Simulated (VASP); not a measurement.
# Ac in VASP: settings compared, part 2 of 2

VASP 6.6.1. The steps go on from the part before.

### Step 4. Single point, PBEsol

This run uses another cell than the first one, of 38.95 Å³/atom, 1.030 times its volume.

INCAR

```
SYSTEM = Ac
PREC = Accurate
ENCUT = 500
EDIFF = 1E-6
ISMEAR = -1
SIGMA = 0.05
LREAL = .FALSE.
LASPH = .TRUE.
NELM = 200
ALGO = Normal
ISIF = 2
LWAVE = .FALSE.
LCHARG = .FALSE.
GGA = PS
NBANDS = 12
GGA_COMPAT = .FALSE.
LMAXMIX = 6
```

KPOINTS

```
Automatic mesh
0
G
  7 7 7
  0 0 0
```

POSCAR

```
Ac
1.0
    0.0000000000      2.6555000000      2.7617200000
    2.6555000000      0.0000000000      2.7617200000
    2.6555000000      2.6555000000      0.0000000000
Ac
1
Direct
    0.0000000000      0.0000000000      0.0000000000
```

Potentials or basis: VASP PAW PBE potentials, release 64 (Ac).

The run is started by

```console
> cat potpaw_PBE.64/Ac/POTCAR > POTCAR
> mpirun -np 1 vasp_std > vasp.out
```

OUTCAR:

```text
SYSTEM = Ac
   PREC = Accurate
   ENCUT = 500
   EDIFF = 1E-6
   ISMEAR = -1
   LREAL = .FALSE.
   LASPH = .TRUE.
   NELM = 200
   ISIF = 2
   GGA = PS

 ion  position               nearest neighbor table
   1  0.000  0.000  0.000-

  LATTYP: Found a body centered tetragonal cell.
 ALAT       =     3.7554441149
 C/A-ratio  =     1.4707821049

  Lattice vectors:

 A1 = (  -2.6555000000,   0.0000000000,   2.7617200000)
 A2 = (   2.6555000000,   0.0000000000,   2.7617200000)
 A3 = (   0.0000000000,   2.6555000000,  -2.7617200000)

Analysis of symmetry for initial positions (statically):
=====================================================================
 Subroutine PRICEL returns:
 Original cell was already a primitive cell.

 Routine SETGRP: Setting up the symmetry group for a
 body centered tetragonal supercell.

 Subroutine GETGRP returns: Found 16 space group operations
 (whereof 16 operations were pure point group operations)
 out of a pool of 16 trial point group operations.

The static configuration has the point symmetry D_4h.

Analysis of symmetry for dynamics (positions and initial velocities):
=====================================================================
 Subroutine PRICEL returns:
 Original cell was already a primitive cell.

 Routine SETGRP: Setting up the symmetry group for a
 body centered tetragonal supercell.

 Subroutine GETGRP returns: Found 16 space group operations
 (whereof 16 operations were pure point group operations)
 out of a pool of 16 trial point group operations.

The dynamic configuration has the point symmetry D_4h.

 Subroutine INISYM returns: Found 16 space group operations
 (whereof 16 operations are pure point group operations),
 and found     1 'primitive' translations

----------------------------------------------------------------------------------------

                                     Primitive cell

  volume of cell :      38.9495

  direct lattice vectors                    reciprocal lattice vectors
     0.000000000  2.655500000  2.761720000    -0.188288458  0.188288458  0.181046594
     2.655500000  0.000000000  2.761720000     0.188288458 -0.188288458  0.181046594
     2.655500000  2.655500000  0.000000000     0.188288458  0.188288458 -0.181046594

  length of vectors
     3.831289288  3.831289288  3.755444115     0.321998379  0.321998379  0.321998379

  position of ions in fractional coordinates (direct lattice)
     0.000000000  0.000000000  0.000000000

  ion indices of the primitive-cell ions
   primitive index   ion index
                 1           1

----------------------------------------------------------------------------------------

 KPOINTS: Automatic mesh

Automatic generation of k-mesh.
 Grid dimensions read from file:
 generate k-points for:    7    7    7

 Generating k-lattice:

  Cartesian coordinates                     Fractional coordinates (reciprocal lattice)
    -0.026898351  0.026898351  0.025863799     0.142857143  0.000000000  0.000000000
     0.026898351 -0.026898351  0.025863799     0.000000000  0.142857143  0.000000000
     0.026898351  0.026898351 -0.025863799     0.000000000  0.000000000  0.142857143

  Length of vectors
     0.045999768  0.045999768  0.045999768

  Shift w.r.t. Gamma in fractional coordinates (k-lattice)
     0.000000000  0.000000000  0.000000000

 Subroutine IBZKPT returns following result:
 ===========================================

 Found     40 irreducible k-points:

 Following reciprocal coordinates:
            Coordinates               Weight
  0.000000  0.000000  0.000000      1.000000
  0.142857  0.000000  0.000000      8.000000
  0.285714  0.000000  0.000000      8.000000
  0.428571  0.000000  0.000000      8.000000
  0.142857  0.142857  0.000000      2.000000
  0.285714  0.142857  0.000000      8.000000
[... 16 lines left out ...]
  0.428571  0.285714  0.142857      8.000000
 -0.428571  0.285714  0.142857     16.000000
 [... further k-points ...]
   k-points           NKPTS =     40   k-points in BZ     NKDIM =     40   number of bands    NBANDS=     12
   number of dos      NEDOS =    301   number of ions     NIONS =      1
   total plane-waves  NPLWV =  21952
   dimension x,y,z NGX =    28 NGY =   28 NGZ =   28
   dimension x,y,z NGXF=    56 NGYF=   56 NGZF=   56
   ions per type =               1
   NGX,Y,Z   is equivalent  to a cutoff of  12.15, 12.15, 12.40 a.u.
   NGXF,Y,Z  is equivalent  to a cutoff of  24.30, 24.30, 24.79 a.u.
 SYSTEM =  Ac
   PREC   = accura    normal or accurate (medium, high low for compatibility)
   ISTART =      0    job   : 0-new  1-cont  2-samecut
   ICHARG =      2    charge: 1-file 2-atom 10-const
   ISPIN  =      1    spin polarized calculation?
   LNONCOLLINEAR =      F non collinear calculations
   LSORBIT =      F    spin-orbit coupling
   LASPH  =      T    aspherical Exc in radial PAW
   ENCUT  =  500.0 eV  36.75 Ry    6.06 a.u.   6.99  6.99  6.85*2*pi/ulx,y,z
   NELM   =    200;   NELMIN=  2; NELMDL= -5     # of ELM steps
   EDIFF  = 0.1E-05   stopping-criterion for ELM
   LREAL  =      F    real-space projection
   EDIFFG = 0.1E-04   stopping-criterion for IOM
   NSW    =      0    number of steps for IOM
   IBRION =     -1    ionic relax: 0-MD 1-quasi-New 2-CG
   NFREE  =      0    steps in history (QN), initial steepest desc. (CG)
   ISIF   =      2    stress and relaxation
   ISYM   =      2    0-nonsym 1-usesym 2-fastsym
   POTIM  = 0.5000    time-step for ionic-motion
   TEBEG  =    0.0;   TEEND  =   0.0 temperature during run
   PSTRESS=    0.0 pullay stress
   NELECT =      11.0000    total number of electrons
   NUPDOWN=      -1.0000    fix difference up-down
   EMIN   =  10.00;   EMAX   =-10.00  energy-range for DOS
   EFERMI =   0.00;   METHOD = LEGACY
   ISMEAR =    -1;   SIGMA  =   0.05  broadening in eV -4-tet -1-fermi 0-gaus
   EFERMI_NEDOS =   21; number of points for ismear=-14 and -15
   IALGO  =     38    algorithm
   IMIX   =      4    mixing-type and parameters
     AMIX     =   0.40;   BMIX     =  1.00
     AMIX_MAG =   1.60;   BMIX_MAG =  1.00
  volume/ion in A,a.u.               =      38.95       262.84
  Fermi-wavevector in a.u.,A,eV,Ry     =   1.074084  2.029725 15.696453  1.153657
  Thomas-Fermi vector in A             =   2.209902
   LORBIT       =      0    0 simple, 1 ext, 2 COOP (PROOUT), +10 PAW based schemes
   GGA     = PS    functional components
   LHFCALC =     F    Hartree Fock is set to
   AEXX    =    0.0000 exact exchange contribution
   IVDW    =     0    specifies the selected vdW correction
   LEPSILON=     F    determine dielectric tensor
   LRPA    =     F    only Hartree local field effects (RPA)
 non-spin polarized calculation
  energy-cutoff  :      500.00
  volume of cell :       38.95
 maximum number of plane-waves:      1002
   NGX = 13   NGY = 13   NGZ = 13

 number of electron      10.9999999 magnetization

 Free energy of the ion-electron system (eV)
  ---------------------------------------------------
  ext. energy  EPLUGINS =         0.00000000
  ---------------------------------------------------
  free energy    TOTEN  =        -4.50831294 eV

  energy without entropy =       -4.49762077  energy(sigma->0) =       -4.50296686

 E-fermi :   7.1633     XC(G=0): -10.1140

 val. band max:        7.1468747213   @ k =  -0.4286   0.0000   0.2857
 cond. band min:       7.2223572472   @ k =  -0.2857   0.1429   0.4286
 fundamental gap:      0.0754825260
 Fermi energy:         7.1633253504

 k-point     1 :       0.0000    0.0000    0.0000
  band No.  band energies     occupation
      1     -28.1755      2.00000
      2      -7.0288      2.00000
      3      -7.0021      2.00000
      4      -7.0021      2.00000
      5       2.8874      2.00000
      6       8.5946      0.00000
      7       8.9799      0.00000
      8       8.9799      0.00000
      9       9.7265      0.00000
     10      11.1446      0.00000
     11      11.4520      0.00000
     12      11.4721      0.00000

 k-point     2 :       0.1429    0.0000    0.0000
  band No.  band energies     occupation
      1     -28.1443      2.00000
      2      -7.4556      2.00000
      3      -7.0799      2.00000
      4      -7.0414      2.00000
      5       3.6140      2.00000
      6       7.9548      0.00000
      7       8.8831      0.00000
      8       9.1796      0.00000
      9      10.4160      0.00000
     10      10.7605      0.00000
     11      10.8546      0.00000
     12      11.4079      0.00000
[... 316 lines left out ...]
 k-point    24 :      -0.4286    0.2857    0.1429
  band No.  band energies     occupation
      1     -27.9834      2.00000
      2      -8.6017      2.00000
      3      -7.8989      2.00000
      4      -7.4696      2.00000
      5       6.4403      2.00000
      6       6.8715      1.99418
      7       8.2486      0.00000
      8       9.8350      0.00000
      9      10.9189      0.00000
     10      11.5363      0.00000
     11      12.1658      0.00000
     12      13.1219      0.00000

 [... further k-points ...]
[... 5 lines left out ...]
  --------------------------------------------------------------------------------------
  -------------------------------------------------------------------------------------
  Total        0.5945492      0.5945492      0.2626101      0.0000000      0.0000000     -0.0000000
  in kB       24.4566018     24.4566018     10.8023872      0.0000000      0.0000000     -0.0000000
  external PRESSURE =      19.9051969 kB  Pullay stress =       0.0000000 kB

 VOLUME and BASIS-vectors are now :
 -----------------------------------------------------------------------------
  energy-cutoff  :      500.00
  volume of cell :       38.95
      direct lattice vectors                 reciprocal lattice vectors
     0.000000000  2.655500000  2.761720000    -0.188288458  0.188288458  0.181046594
     2.655500000  0.000000000  2.761720000     0.188288458 -0.188288458  0.181046594
     2.655500000  2.655500000  0.000000000     0.188288458  0.188288458 -0.181046594

 POSITION                                       TOTAL-FORCE (eV/Angst)
 -----------------------------------------------------------------------------------
      0.00000      0.00000      0.00000         0.000000     -0.000000      0.000000
 -----------------------------------------------------------------------------------
    total drift:                                0.000000      0.000000      0.000000

  FREE ENERGIE OF THE ION-ELECTRON SYSTEM (eV)
  ---------------------------------------------------
  free  energy   TOTEN  =        -4.5083129449 eV

  energy  without entropy=       -4.4976207749  energy(sigma->0) =       -4.50296686
```

It took 15 s on 1 thread of Intel Xeon Platinum 8375C at 2.90GHz (Ice Lake), shared host; peak memory 0.17 GiB.

What came out:

* Free energy: -4.5083 eV
* Pressure: 2.0 GPa

Caveat: the PAW data sets were made with another functional, which shifts forces and pressure a little; spin-orbit coupling is left out, which moves the levels of the heavy elements.

### Step 5. Single point, PBE

This run uses another cell than the first one, of 37.45 Å³/atom, 0.990 times its volume.

INCAR

```
PREC = Accurate ; ENCUT = 500
EDIFF = 1E-6 ; ISMEAR = 0
SIGMA = 0.05 ; LREAL = False
LASPH = True ; NELM = 200
ALGO = Normal ; ISIF = 2
LWAVE = False ; LCHARG = False
GGA = PE ; NBANDS = 12
GGA_COMPAT = False ; LMAXMIX = 6
```

KPOINTS

```
regular mesh
0
Gamma
  9 9 9
```

POSCAR

```
Ac
1.0
    0.0000000000      2.6555000000      2.6555000000
    2.6555000000      0.0000000000      2.6555000000
    2.6555000000      2.6555000000      0.0000000000
Ac
1
Direct
    0.0000000000      0.0000000000      0.0000000000
```

Potentials or basis: VASP PAW PBE potentials, release 64 (Ac).

The run is started by

```console
> cat potpaw_PBE.64/Ac/POTCAR > POTCAR
> mpirun -np 1 vasp_std > vasp.out
```

OUTCAR:

```text
PREC = Accurate
   ENCUT = 500
   EDIFF = 1E-6
   ISMEAR = 0
   LREAL = False
   LASPH = True
   NELM = 200
   ISIF = 2
   GGA = PE

 ion  position               nearest neighbor table
   1  0.000  0.000  0.000-

  LATTYP: Found a face centered cubic cell.
 ALAT       =     5.3110000000

  Lattice vectors:

 A1 = (   0.0000000000,   2.6555000000,   2.6555000000)
 A2 = (   2.6555000000,   0.0000000000,   2.6555000000)
 A3 = (   2.6555000000,   2.6555000000,   0.0000000000)

Analysis of symmetry for initial positions (statically):
=====================================================================
 Subroutine PRICEL returns:
 Original cell was already a primitive cell.

 Routine SETGRP: Setting up the symmetry group for a
 face centered cubic supercell.

 Subroutine GETGRP returns: Found 48 space group operations
 (whereof 48 operations were pure point group operations)
 out of a pool of 48 trial point group operations.

The static configuration has the point symmetry O_h .

Analysis of symmetry for dynamics (positions and initial velocities):
=====================================================================
 Subroutine PRICEL returns:
 Original cell was already a primitive cell.

 Routine SETGRP: Setting up the symmetry group for a
 face centered cubic supercell.

 Subroutine GETGRP returns: Found 48 space group operations
 (whereof 48 operations were pure point group operations)
 out of a pool of 48 trial point group operations.

The dynamic configuration has the point symmetry O_h .

 Subroutine INISYM returns: Found 48 space group operations
 (whereof 48 operations are pure point group operations),
 and found     1 'primitive' translations

----------------------------------------------------------------------------------------

                                     Primitive cell

  volume of cell :      37.4515

  direct lattice vectors                    reciprocal lattice vectors
[... 106 lines left out ...]
  volume/ion in A,a.u.               =      37.45       252.74
  Fermi-wavevector in a.u.,A,eV,Ry     =   1.088218  2.056435 16.112283  1.184219
  Thomas-Fermi vector in A             =   2.224395
   LORBIT       =      0    0 simple, 1 ext, 2 COOP (PROOUT), +10 PAW based schemes
   GGA     = PE    functional components
   LHFCALC =     F    Hartree Fock is set to
   AEXX    =    0.0000 exact exchange contribution
   IVDW    =     0    specifies the selected vdW correction
   LEPSILON=     F    determine dielectric tensor
   LRPA    =     F    only Hartree local field effects (RPA)
 non-spin polarized calculation
 Gauss-broadening in eV      SIGMA  =   0.05
  energy-cutoff  :      500.00
  volume of cell :       37.45
 maximum number of plane-waves:       959
   NGX = 13   NGY = 13   NGZ = 13

 number of electron      11.0000001 magnetization

 Free energy of the ion-electron system (eV)
  ---------------------------------------------------
  ext. energy  EPLUGINS =         0.00000000
  ---------------------------------------------------
  free energy    TOTEN  =        -3.90655321 eV

  energy without entropy =       -3.90403818  energy(sigma->0) =       -3.90529569

 E-fermi :   7.6732     XC(G=0): -10.1783

 val. band max:        7.5569855676   @ k =  -0.4444   0.2222   0.1111
 cond. band min:       7.6900055272   @ k =  -0.3333   0.3333   0.1111
 fundamental gap:      0.1330199595
 Fermi energy:         7.6731636611

 k-point     1 :       0.0000    0.0000    0.0000
  band No.  band energies     occupation
      1     -27.6732      2.00000
      2      -6.4367      2.00000
      3      -6.4367      2.00000
      4      -6.4367      2.00000
      5       3.3886      2.00000
      6       9.3613      0.00000
      7       9.3613      0.00000
      8       9.3613      0.00000
      9      10.1018      0.00000
     10      11.8289      0.00000
     11      11.8289      0.00000
     12      11.8289      0.00000
[... 331 lines left out ...]
 k-point    24 :       0.4444    0.4444    0.0000
  band No.  band energies     occupation
      1     -27.4187      2.00000
      2      -8.3984      2.00000
      3      -7.1992      2.00000
      4      -7.1992      2.00000
      5       5.2325      2.00000
      6       5.9892      2.00000
      7      11.3515      0.00000
      8      12.0272      0.00000
      9      12.0272      0.00000
     10      12.4636      0.00000
     11      13.5608      0.00000
     12      13.5674      0.00000

 [... further k-points ...]
[... 5 lines left out ...]
  --------------------------------------------------------------------------------------
  -------------------------------------------------------------------------------------
  Total        1.4510797      1.4510797      1.4510797      0.0000000      0.0000000      0.0000000
  in kB       62.0773181     62.0773181     62.0773181      0.0000000      0.0000000      0.0000000
  external PRESSURE =      62.0773181 kB  Pullay stress =       0.0000000 kB

 VOLUME and BASIS-vectors are now :
 -----------------------------------------------------------------------------
  energy-cutoff  :      500.00
  volume of cell :       37.45
      direct lattice vectors                 reciprocal lattice vectors
     0.000000000  2.655500000  2.655500000    -0.188288458  0.188288458  0.188288458
     2.655500000  0.000000000  2.655500000     0.188288458 -0.188288458  0.188288458
     2.655500000  2.655500000  0.000000000     0.188288458  0.188288458 -0.188288458

 POSITION                                       TOTAL-FORCE (eV/Angst)
 -----------------------------------------------------------------------------------
      0.00000      0.00000      0.00000         0.000000      0.000000      0.000000
 -----------------------------------------------------------------------------------
    total drift:                                0.000000     -0.000000     -0.000000

  FREE ENERGIE OF THE ION-ELECTRON SYSTEM (eV)
  ---------------------------------------------------
  free  energy   TOTEN  =        -3.9065532111 eV

  energy  without entropy=       -3.9040381755  energy(sigma->0) =       -3.90529569
```

OSZICAR:

```text
N       E                     dE             d eps       ncg     rms          rms(c)
DAV:   1     0.873249888958E+02    0.87325E+02   -0.42546E+03   840   0.780E+02
DAV:   2     0.292115627993E+01   -0.84404E+02   -0.82054E+02   940   0.203E+02
DAV:   3    -0.371964629261E+01   -0.66408E+01   -0.64797E+01  1388   0.609E+01
DAV:   4    -0.396042627924E+01   -0.24078E+00   -0.24031E+00  1332   0.104E+01
DAV:   5    -0.396897005066E+01   -0.85438E-02   -0.85414E-02  1268   0.158E+00    0.832E+00
DAV:   6    -0.392719018496E+01    0.41780E-01   -0.41196E-02  1380   0.112E+00    0.499E+00
DAV:   7    -0.390662865363E+01    0.20562E-01   -0.56906E-02  1324   0.125E+00    0.297E-01
DAV:   8    -0.390654410474E+01    0.84549E-04   -0.37340E-03  1168   0.449E-01    0.201E-02
DAV:   9    -0.390655756767E+01   -0.13463E-04   -0.15206E-04  1340   0.979E-02    0.836E-03
DAV:  10    -0.390655222124E+01    0.53464E-05   -0.21059E-05  1380   0.281E-02    0.547E-03
DAV:  11    -0.390655321105E+01   -0.98981E-06   -0.21773E-06  1104   0.103E-02
   1 F= -.39065532E+01 E0= -.39052957E+01  d E =-.251504E-02
```

stdout:

```text
POSCAR found type information on POSCAR Ac
 POSCAR found :  1 types and       1 ions
 scaLAPACK will be used
 LDA part: xc-table for (Slater+PW92), standard interpolation
 POSCAR, INCAR and KPOINTS ok, starting setup
 FFT: planning ... GRIDC
 FFT: planning ... GRID_SOFT
 FFT: planning ... GRID
 WAVECAR not read
 entering main loop
```

Wall time 24 s (1 thread of AMD EPYC 7R43 (Zen 3), shared host); peak memory 0.14 GiB.

Results:

- Free energy: -3.9066 eV
- Pressure: 6.2 GPa

Levels at points of the mesh, in eV from the Fermi level:
```
           k point  band 3  band 4  band 5  band 6  band 7  band 8
(0.00, 0.00, 0.00)  -14.11  -14.11   -4.28    1.69    1.69    1.69
```

Caveat: spin-orbit coupling is left out, which moves the levels of the heavy elements.

### Step 6. The runs side by side

```csv
level,cell,k mesh,smearing,gap on the mesh (eV),pressure (GPa)
PBEsol,"a = 3.774, b = 3.774, c = 3.755 Å, angles 60.2, 60.2, 59.7°, 1 atom",7 × 7 × 7,fermi-dirac 0.05 eV,none,3.0
PBEsol,"a = 3.793, b = 3.793, c = 3.755 Å, angles 60.3, 60.3, 59.3°, 1 atom",7 × 7 × 7,fermi-dirac 0.05 eV,none,2.6
PBEsol,"a = 3.831, b = 3.831, c = 3.755 Å, angles 60.7, 60.7, 58.7°, 1 atom",7 × 7 × 7,fermi-dirac 0.05 eV,none,2.0
PBE,"a = 3.755 Å, angles 60.0°, 1 atom",9 × 9 × 9,gaussian 0.05 eV,none,6.2
```

Alike in all rows: task single point; potentials or basis VASP PAW PBE potentials, release 64 (Ac); no spin polarisation; cutoff (eV) 500.

Caveats: spin-orbit coupling is left out, which moves the levels of the heavy elements; the PAW data sets were made with another functional, which shifts forces and pressure a little (some runs).

Total energies depend on the potentials used, so only differences within one code and one set of settings carry meaning.
